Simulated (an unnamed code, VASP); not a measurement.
# BaTe: VASP beside the unnamed code

Aim: how closely do two programs agree when they are given the same cell, functional and k mesh? The cell is taken from a series of VASP runs on this material, whose earlier steps may have relaxed, scaled or displaced it; both programs get it as it stands.

Program: the unnamed code. Level of theory: plane waves, with VASP 6.6.1 beside it; relaxation of cell and atoms at PBEsol and relaxation of cell and atoms at PBE. Results are calculated unless marked as measured.

## Step 1: Starting point

Symmetry: Fm-3m, No. 225, cubic system. Conventional cell: a = 6.969 Å, b = 6.969 Å, c = 6.969 Å, α = 90.00°, β = 90.00°, γ = 90.00°. Ba has 6 Te at 3.48 Å nearest. Nearest to Te lie 6 Ba at 3.48 Å. Farther neighbours and most contacts between anions are not listed.

As a file:

```cif
data_structure
_symmetry_space_group_name_H-M 'P 1'
_symmetry_Int_Tables_number 1
_cell_length_a 4.9279
_cell_length_b 4.9279
_cell_length_c 4.9279
_cell_angle_alpha 60.000
_cell_angle_beta 60.000
_cell_angle_gamma 60.000
_cell_volume 84.62
loop_
_atom_site_label
_atom_site_type_symbol
_atom_site_fract_x
_atom_site_fract_y
_atom_site_fract_z
_atom_site_occupancy
Ba1 Ba 0.00000 0.00000 0.00000 1
Te2 Te 0.50000 0.50000 0.50000 1
```

## Step 2: VASP: relaxation of cell and atoms, PBEsol

The relaxed volume is the usual yardstick between codes: its relative difference is about their pressure difference at one cell divided by the bulk modulus.

Lines of VASP's logs that name or quote its potential files are left out.

Contents of INCAR:

```
SYSTEM = BaTe
PREC = Accurate
ENCUT = 450
EDIFF = 1E-06
NELM = 100
ISMEAR = 0
SIGMA = 0.03
LREAL = .FALSE.
ALGO = Normal
GGA = PS
NBANDS = 14
LORBIT = 11
LWAVE = .FALSE.
LCHARG = .FALSE.
KPAR = 4
IBRION = 2
NSW = 50
ISIF = 3
EDIFFG = -0.006
```

Contents of POSCAR:

```
BaTe
1.0
    0.0000000000      3.4845831231      3.4845831231
    3.4845831231      0.0000000000      3.4845831231
    3.4845831231      3.4845831231      0.0000000000
Ba Te
1 1
Direct
    0.0000000000      0.0000000000      0.0000000000
    0.5000000000      0.5000000000      0.5000000000
```

Contents of KPOINTS:

```
Automatic mesh
0
Gamma
6 6 6
0 0 0
```

The projector-augmented-wave data sets are Ba_sv and Te (PBE family, release 64).

On the command line:

```console
$ mpirun -np 4 vasp_std
```

Numbers of over 12 decimals in the logs are rounded to 6 here.

The program printed:

```text
[banner, memory and clock lines left out]
running    4 mpi-ranks, on    1 nodes
 distrk:  each k-point on    1 cores,    4 groups
 distr:  one band on    1 cores,    1 groups

 POSCAR found type information on POSCAR BaTe
 POSCAR found :  2 types and       2 ions
|                                                                             |
|               ----> ADVICE to this user running VASP <----                  |
|                                                                             |
|     You enforced a specific xc type in the INCAR file but a different       |
|     [... a line on the potential file left out ...]
|     I HOPE YOU KNOW WHAT YOU ARE DOING!                                     |
|                                                                             |

 LDA part: xc-table for (Slater+PW92), standard interpolation
 POSCAR, INCAR and KPOINTS ok, starting setup
 FFT: planning ... GRIDC
 FFT: planning ... GRID_SOFT
 FFT: planning ... GRID
 WAVECAR not read
 entering main loop
       N       E                     dE             d eps       ncg     rms          rms(c)
DAV:   1     0.776442567551E+02    0.77644E+02   -0.57825E+03   448   0.843E+02
DAV:   2    -0.441546307107E+01   -0.82060E+02   -0.76481E+02   576   0.163E+02
DAV:   3    -0.918378281327E+01   -0.47683E+01   -0.47397E+01   606   0.403E+01
DAV:   4    -0.930553160961E+01   -0.12175E+00   -0.12168E+00   538   0.669E+00
DAV:   5    -0.931000579166E+01   -0.44742E-02   -0.44741E-02   598   0.101E+00    0.369E+00
DAV:   6    -0.919744224088E+01    0.11256E+00   -0.14218E-01   508   0.184E+00    0.242E+00
DAV:   7    -0.918885181397E+01    0.85904E-02   -0.98678E-02   556   0.165E+00    0.750E-01
DAV:   8    -0.919102029872E+01   -0.21685E-02   -0.12255E-02   472   0.631E-01    0.170E-01
DAV:   9    -0.919129019147E+01   -0.26989E-03   -0.94379E-04   532   0.185E-01    0.460E-02
DAV:  10    -0.919129471656E+01   -0.45251E-05   -0.16905E-04   490   0.777E-02    0.147E-02
DAV:  11    -0.919130716970E+01   -0.12453E-04   -0.40874E-05   504   0.360E-02    0.173E-02
DAV:  12    -0.919130485340E+01    0.23163E-05   -0.66307E-06   526   0.139E-02    0.323E-03
DAV:  13    -0.919130501733E+01   -0.16393E-06   -0.37708E-07   254   0.334E-03
   1 F= -.91913050E+01 E0= -.91913050E+01  d E =-.919131E+01
 curvature:   0.00 expect dE= 0.000E+00 dE for cont linesearch  0.000E+00
 trial: gam= 0.00000 g(F)=  0.235E-63 g(S)=  0.145E-08 ort = 0.000E+00 (trialstep = 0.100E+01)
 search vector abs. value=  0.155E-08
 reached required accuracy - stopping structural energy minimisation
```

OUTCAR, selected parts (step 2):

```text
ion  position               nearest neighbor table
   1  0.000  0.000  0.000-   2 3.48   2 3.48   2 3.48   2 3.48   2 3.48   2 3.48
   2  0.500  0.500  0.500-   1 3.48   1 3.48   1 3.48   1 3.48   1 3.48   1 3.48

  LATTYP: Found a face centered cubic cell.
 ALAT       =     6.9691662462

 Subroutine GETGRP returns: Found 48 space group operations
 (whereof 48 operations were pure point group operations)

The static configuration has the point symmetry O_h .

 Found     16 irreducible k-points:

   k-points           NKPTS =     16   k-points in BZ     NKDIM =     16   number of bands    NBANDS=     14

   dimension x,y,z NGX =    36 NGY =   36 NGZ =   36
   dimension x,y,z NGXF=    72 NGYF=   72 NGZF=   72

   ENCUT  =  450.0 eV  33.07 Ry    5.75 a.u.   8.52  8.52  8.52*2*pi/ulx,y,z

   NELECT =      16.0000    total number of electrons

 k-points in reciprocal lattice and weights: Automatic mesh
   0.00000000  0.00000000  0.00000000       0.005
   0.16666667  0.00000000  0.00000000       0.037
   0.33333333  0.00000000  0.00000000       0.037
   0.50000000  0.00000000  0.00000000       0.019
   0.16666667  0.16666667  0.00000000       0.028
   0.33333333  0.16666667  0.00000000       0.111
   0.50000000  0.16666667  0.00000000       0.111
  -0.33333333  0.16666667  0.00000000       0.111
  -0.16666667  0.16666667  0.00000000       0.056
[...]
-0.33333333  0.33333333  0.16666667       0.111
  -0.33333333  0.50000000  0.16666667       0.056

 average (electrostatic) potential at core
       1 -36.7141       2 -90.1479

 E-fermi :   2.4025

 k-point     1 :       0.0000    0.0000    0.0000
  band No.  band energies     occupation
    ...
      4      -9.8516      2.00000
      5      -7.3709      2.00000
      6       2.2381      2.00000
      7       2.2381      2.00000
      8       2.2381      2.00000
      9       5.0420      0.00000
     10       5.0936      0.00000
     11       5.0936      0.00000
     12       5.0936      0.00000
     13       5.7539      0.00000
    ...

 k-point     2 :       0.1667    0.0000    0.0000
  band No.  band energies     occupation
    ...
      4      -9.8548      2.00000
      5      -7.1604      2.00000
      6       1.3965      2.00000
      7       1.8422      2.00000
      8       1.8422      2.00000
      9       5.1266      0.00000
     10       5.4387      0.00000
     11       5.4387      0.00000
     12       6.1669      0.00000
     13       6.5360      0.00000
    ...

 k-point     3 :       0.3333    0.0000    0.0000
  band No.  band energies     occupation
    ...
      4      -9.8610      2.00000
      5      -6.7693      2.00000
      6       0.3358      2.00000
      7       1.2856      2.00000
      8       1.2856      2.00000
      9       5.5538      0.00000
     10       6.3224      0.00000
     11       6.3224      0.00000
     12       7.5477      0.00000
     13       8.2159      0.00000
    ...

  Total        0.0001418      0.0001418      0.0001418      0.0000000      0.0000000     -0.0000000
  in kB        0.0026842      0.0026842      0.0026842      0.0000000      0.0000000     -0.0000000
  external PRESSURE =       0.0026842 kB  Pullay stress =       0.0000000 kB

  energy-cutoff  :      450.00
  volume of cell :       84.62
      direct lattice vectors                 reciprocal lattice vectors
     0.000000000  3.484583123  3.484583123    -0.143489187  0.143489187  0.143489187
     3.484583123  0.000000000  3.484583123     0.143489187 -0.143489187  0.143489187
     3.484583123  3.484583123  0.000000000     0.143489187  0.143489187 -0.143489187

 POSITION                                       TOTAL-FORCE (eV/Angst)
 -----------------------------------------------------------------------------------
      0.00000      0.00000      0.00000         0.000000      0.000000     -0.000000
      3.48458      3.48458      3.48458         0.000000      0.000000      0.000000
 -----------------------------------------------------------------------------------
    total drift:                                0.000000      0.000000      0.000000

  FREE ENERGIE OF THE ION-ELECTRON SYSTEM (eV)
  ---------------------------------------------------
  free  energy   TOTEN  =        -9.1913050173 eV

  energy  without entropy=       -9.1913050173  energy(sigma->0) =       -9.19130502

 reached required accuracy - stopping structural energy minimisation

 total charge
# of ion       s       p       d       tot
------------------------------------------
    1        2.006   5.596   0.278   7.880
    2        1.344   2.119   0.004   3.467
--------------------------------------------------
tot          3.350   7.715   0.281  11.347

[... 3 further parts left out ...]
```

CONTCAR:

```
BaTe
   1.00000000000000
     0.0000000000000000    3.4845831231000002    3.4845831231000002
     3.4845831231000002    0.0000000000000000    3.4845831231000002
     3.4845831231000002    3.4845831231000002    0.0000000000000000
  Ba              Te
     1     1
Direct
     0.0000000000000000    0.0000000000000000    0.0000000000000000
     0.5000000000000000    0.5000000000000000    0.5000000000000000
```

Harder data sets than Ba_sv exist (the GW ones), and pressures, volumes and forces can shift noticeably with them.

## Step 3: unnamed code: relaxation of cell and atoms, PBEsol

The unnamed code runs on its default PAW (the set named soft_2) files.

The same cell, functional, mesh and smearing now go to the unnamed code, which takes its cutoff from its data sets.

Contents of input.yaml:

```yaml
crystal:
  lattice:
    - [0.0, 3.4845831231, 3.4845831231]
    - [3.4845831231, 0.0, 3.4845831231]
    - [3.4845831231, 3.4845831231, 0.0]
  atoms:
    - { symbol: Ba, position: [0.0, 0.0, 0.0] }
    - { symbol: Te, position: [0.5, 0.5, 0.5] }
hamiltonian:
  xc: pbesol
  pseudopotentials: { kind: paw }
kpoints:
  mp_grid: { grid: [6, 6, 6] }
scf:
  occupations: { method: gaussian, width: 0.03 }
relax:
  f_tol: 0.01
  max_steps: 60
  cell: { stress_tol: 0.05 }
output:
  forces: true
  stress: true
  write_density: true
  write_potential: true
  elf: true
  volumetric_format: npy
```

On the command line:

```console
$ dft run input.yaml --threads 4 --pin off --max-ram 9216MiB --backend cpu --events-out ev --progress --plain --runs-dir out
```

The program printed:

```text
Engine: dft, aarch64-unknown-linux-gnu
Pseudopotentials: kind: paw
Pseudopotential: Ba, paw, valence charge 10, recommended cutoff 420 eV (normal), Ba.paw
Pseudopotential: Te, paw, valence charge 16, recommended cutoff 420 eV (normal), Te.paw
Functional definition: PBEsol
  exchange = pbesol_x
  correlation = pbesol_c
Crystal: 2 atoms, lattice volume = 84.622 Å³
Basis set: ecut = 420 eV, 1639 PW (Γ), exchange–correlation on 72×72×72 points (8 copies of the dense FFT grid, shifted against one another)
Bands: 17, of which v1, the nominal top of the filled ones, is band 13 counted from 1 (12 counted from 0)
Symmetry: 48 space group operations
Space group: Fm-3m (ITA 225), of the structure as read, at distance tolerance 4.4e-5 Å
k-points: 16 of 216
Non-local potential: Ba, projectors of the file, l = 0: 3, l = 1: 2, l = 2: 2, l = 3: 2
Non-local potential: Te, projectors of the file, l = 0: 2, l = 1: 2, l = 2: 2, l = 3: 2
PAW form: soft (Blöchl's): semilocal exchange-correlation on the pseudo side does not see the compensation charge
PAW frozen core: Ba, regenerated for the run's functional, and the local potential with it (the file was generated under x = pbe(κ = 0.804, μ = 0.219515), c = pbe(β = 0.066725))
PAW frozen core: Te, regenerated for the run's functional, and the local potential with it (the file was generated under x = pbe(κ = 0.804, μ = 0.219515), c = pbe(β = 0.066725))
PAW one-centre angular grid: Ba, 194 points (default); XC on 64 Gauss nodes
PAW one-centre angular grid: Te, 590 points (default); XC on 64 Gauss nodes
Initial density: superposition of atomic densities (neutral atoms: chi_scale 0, normalization atom), corrected by the library's trained network
Initial wavefunctions: pseudopotential atomic-orbital guess
Functional: x = pbesol(κ = 0.804, μ = 0.123457), c = pbesol(β = 0.046)
SCF iter   1: F=—  HF=-12767.710539 eV  |F-HF|=—  |Δ(HF+E_count)|=         —  Δρ=2.09e-3  dr2=7.77e-3  ethr=1.77e-3  ⟨swp⟩=9.2  Hψ=1774  notcnv=0
preconditioner: auto → none  [insulator: Δε(μ)=1.433 eV  Ē_g=11.155 eV  σ=0.030 eV  W_gap=1.00  n_scr=14 (ndim 8)  ℏωp=15.1 eV  f_vac=0.011  D(μ)=0.00/eV (n_scr^D=0)  ε∞_Penn≈2.8]
SCF iter   2: F=—  HF=-12767.707644 eV  |F-HF|=—  |Δ(HF+E_count)|=   2.89e-3  Δρ=7.79e-4  dr2=3.61e-4  ethr=2.99e-5  ⟨swp⟩=3.6  Hψ=695  notcnv=0
SCF iter   3: F=—  HF=-12767.707693 eV  |F-HF|=—  |Δ(HF+E_count)|=   4.89e-5  Δρ=3.90e-4  dr2=8.83e-5  ethr=1.39e-6  ⟨swp⟩=2.1  Hψ=360  notcnv=0
SCF iter   4: F=—  HF=-12767.707732 eV  |F-HF|=—  |Δ(HF+E_count)|=   3.85e-5  Δρ=5.91e-5  dr2=1.71e-6  ethr=3.40e-7  ⟨swp⟩=2.0  Hψ=320  notcnv=0
iter 5 did not close the SCF: its close was put off for the readings that it lacked (scf_convergence_deferred on its scf_iter line)
SCF iter   5: F=-12767.707732 eV  HF=-12767.707732 eV  |F-HF|=3.58e-9  |Δ(HF+E_count)|=   7.57e-7  Δρ=7.20e-6  dr2=3.20e-8  ethr=6.56e-9  ⟨swp⟩=2.3  Hψ=425  notcnv=0
SCF iter   6: F=-12767.707732 eV  HF=-12767.707732 eV  |F-HF|=1.12e-9  |Δ(HF+E_count)|=   1.45e-8  Δρ=9.47e-7  dr2=1.62e-9  ethr=1.23e-10  ⟨swp⟩=6.6  Hψ=1746  notcnv=0
SCF 1 converged in 6 iterations: F = -12767.707732 eV  dr2 = 1.62e-9
  greatest PAW one-centre occupation: 0.998 electrons in one spin orbital (limit 2), on the Te atom at site 1 (counted from 0), in its partial waves of l = 2
relax step   1: F+E_penalty+E_count = -12767.70773249 eV  Δ(F+E_penalty+E_count) = +0.000e0 eV  max|allowed force component| = 2.225e-29 eV/Å  Δτ_max = 0.0000 Å  P = -0.369 GPa  Ω = 84.622 Å³  (6 SCF iters, dr2 threshold 1.00e-7 eV, accepted)
[...]
relax step   2: F+E_penalty+E_count = -12767.70895235 eV  Δ(F+E_penalty+E_count) = -1.220e-3 eV  max|allowed force component| = 1.196e-29 eV/Å  Δτ_max = 0.0000 Å  P = +0.004 GPa  Ω = 83.619 Å³  energy of the carried Pulay correction = +6.381e-5 eV  (4 SCF iters, dr2 threshold 2.00e-7 eV, accepted)
[...]
relax step   3: F+E_penalty+E_count = -12767.70889014 eV  Δ(F+E_penalty+E_count) = +6.221e-5 eV  max|allowed force component| = 1.206e-29 eV/Å  Δτ_max = 0.0000 Å  P = +0.004 GPa  Ω = 83.619 Å³  stress off target by 3.90e-3 GPa  SCF on the basis re-selected at this cell (its energy is not comparable with the rows above)  (5 SCF iters)
basis re-selected at this cell: Δ(F+E_penalty+E_count) = +6.221e-5 eV, ΔP = -0.000 GPa vs the last step (what re-selecting the basis moved, of the pressure what is left beyond the Pulay correction that the steps carried, after the strain that the cell walked since its last selection, with what the two solves' SCF thresholds leave and, on support functions, any second-order correction that the steps lacked; it is no m [...]
SCF converged after 5 iterations
Free energy (F): -12767.708890 eV
Harris-Foulkes:  -12767.708890 eV  (|F-HF|=1.82e-12)
Internal energy: -12767.708890 eV  (E = F + TS)
E sigma→0 (E₀):  -12767.708890 eV
Fermi energy:    7.256270 eV
--- Per-component energies (eV) ---
  E_band       = -329.797371
  E_kinetic    = 350.372415
  E_local      = -1824.181061  (includes V_loc(G=0)·N_el)
  E_nonlocal   = -249.112464
  E_hartree    = 1026.189518
  E_xc         = -291.044770
  E_vxc        = -240.860717  (∫ρ·V_xc dr)
  E_paw        = -9725.819248  (= ΣΔE_a)
  E_vpaw       = -418.394419  (= ΣTr[D̂ρ^β])
  E_aug_tail   = -0.000190  (compensation charges beyond the density's cutoff)
  E_ewald      = -2054.639339
  E_core_change = 0.526248  (= ΣΔE_core)
  E_smearing   = -0.000000  (= −TS)
  E_closure    = 0.000000  (closes the sum)
  Σ components = -12767.708890   (vs F -12767.708890, Δ=0.00e0)
--- Forces (eV/Å), atoms counted from 1 ---
  atom   1  Ba    -0.00000000     0.00000000    -0.00000000
  atom   2  Te     0.00000000    -0.00000000     0.00000000
  max |Σ_I F_I| component: 2.22e-29 eV/Å
--- Stress (GPa, compression-positive) ---
        0.003902      -0.000000      -0.000000
       -0.000000       0.003902      -0.000000
        0.000000      -0.000000       0.003902
  P = ⅓ Tr σ = 0.0039 GPa (0.039 kbar)
--- Band table (eV; the first three rows and the last of 16) ---
  k-point 0: bands = [... 9 lower, -3.0577, 6.5253, 6.5253, 6.5253, 9.4504, 9.4643, 9.4643, 9.4643]
  k-point 1: bands = [... 9 lower, -2.8352, 5.7087, 6.1505, 6.1505, 9.4750, 9.8007, 9.8007, 10.5553]
  k-point 2: bands = [... 9 lower, -2.4279, 4.6623, 5.6133, 5.6133, 9.8670, 10.6754, 10.6754, 11.9633]
  k-point 15: bands = [... 9 lower, -2.6660, 5.4397, 5.4980, 5.7970, 9.0344, 11.0543, 11.3278, 11.9512]
--- Relaxed structure (2 steps of the walk, 2 accepted, 1 SCFs on fresh bases) ---
  F+E_penalty+E_count = -12767.70889014 eV   max|allowed force component| = 1.206e-29 eV/Å   (the final SCF, on the basis selected at the relaxed cell)
  cell:  # Å, volume = 83.6186 Å³
    - [0, 3.470758, 3.470758]
    - [3.470758, 0, 3.470758]
    - [3.470758, 3.470758, 0]
  atoms:
    - { symbol: Ba, position: [0, 0, 0] }
    - { symbol: Te, position: [0.5, 0.5, 0.5] }
```

Wall time 2.2 s (4 threads of Arm Neoverse V2, shared host); peak memory 0.39 GiB.

## Step 4: Comparison

Known differences besides the potentials themselves: both relaxations stop at a tolerance, which leaves soft axes loose, and VASP keeps its plane-wave basis; the data sets hold 26 valence electrons in the unnamed code (default PAW (the set named soft_2) files) and 16 in VASP; the cutoff is 420 eV in the unnamed code and 450 eV in VASP; the unnamed code makes its cores anew for this functional, VASP keeps those of its PBE data sets; VASP leaves aspherical gradient terms in its spheres out (LASPH is not set), the unnamed code keeps them; the unnamed code adds a Pulay correction to the stress that steers its cell, VASP none. Total energies have different zeros and are not compared.

Both answers:

| quantity | unnamed code | VASP | difference |
| --- | --- | --- | --- |
| volume (Å³) | 83.62 | 84.62 | -1.19 % |
| edge a after relaxation, in the typed setting (Å) | 4.908 | 4.928 | -0.40 % |

The walks stopped with 0.00 GPa left in the unnamed code and 0.00 GPa in VASP; each walk ends within a tolerance, so the volume difference is uncertain by about these residues over the bulk modulus, most in soft cells.

[end of part 1 of 2]

[Lines on the potential files, build, host, timing and source positions are cut from VASP's logs without a mark.]

[Logs are printed without paths, hosts, clocks, repeated set-up lines and the standing remarks that a program may print on its own settings, such as how far it seeks lower states.]

[Hosts, paths, dates, database ids (printed as entryN), source tags and the programs' standing remarks are cut or masked in the printed files.]
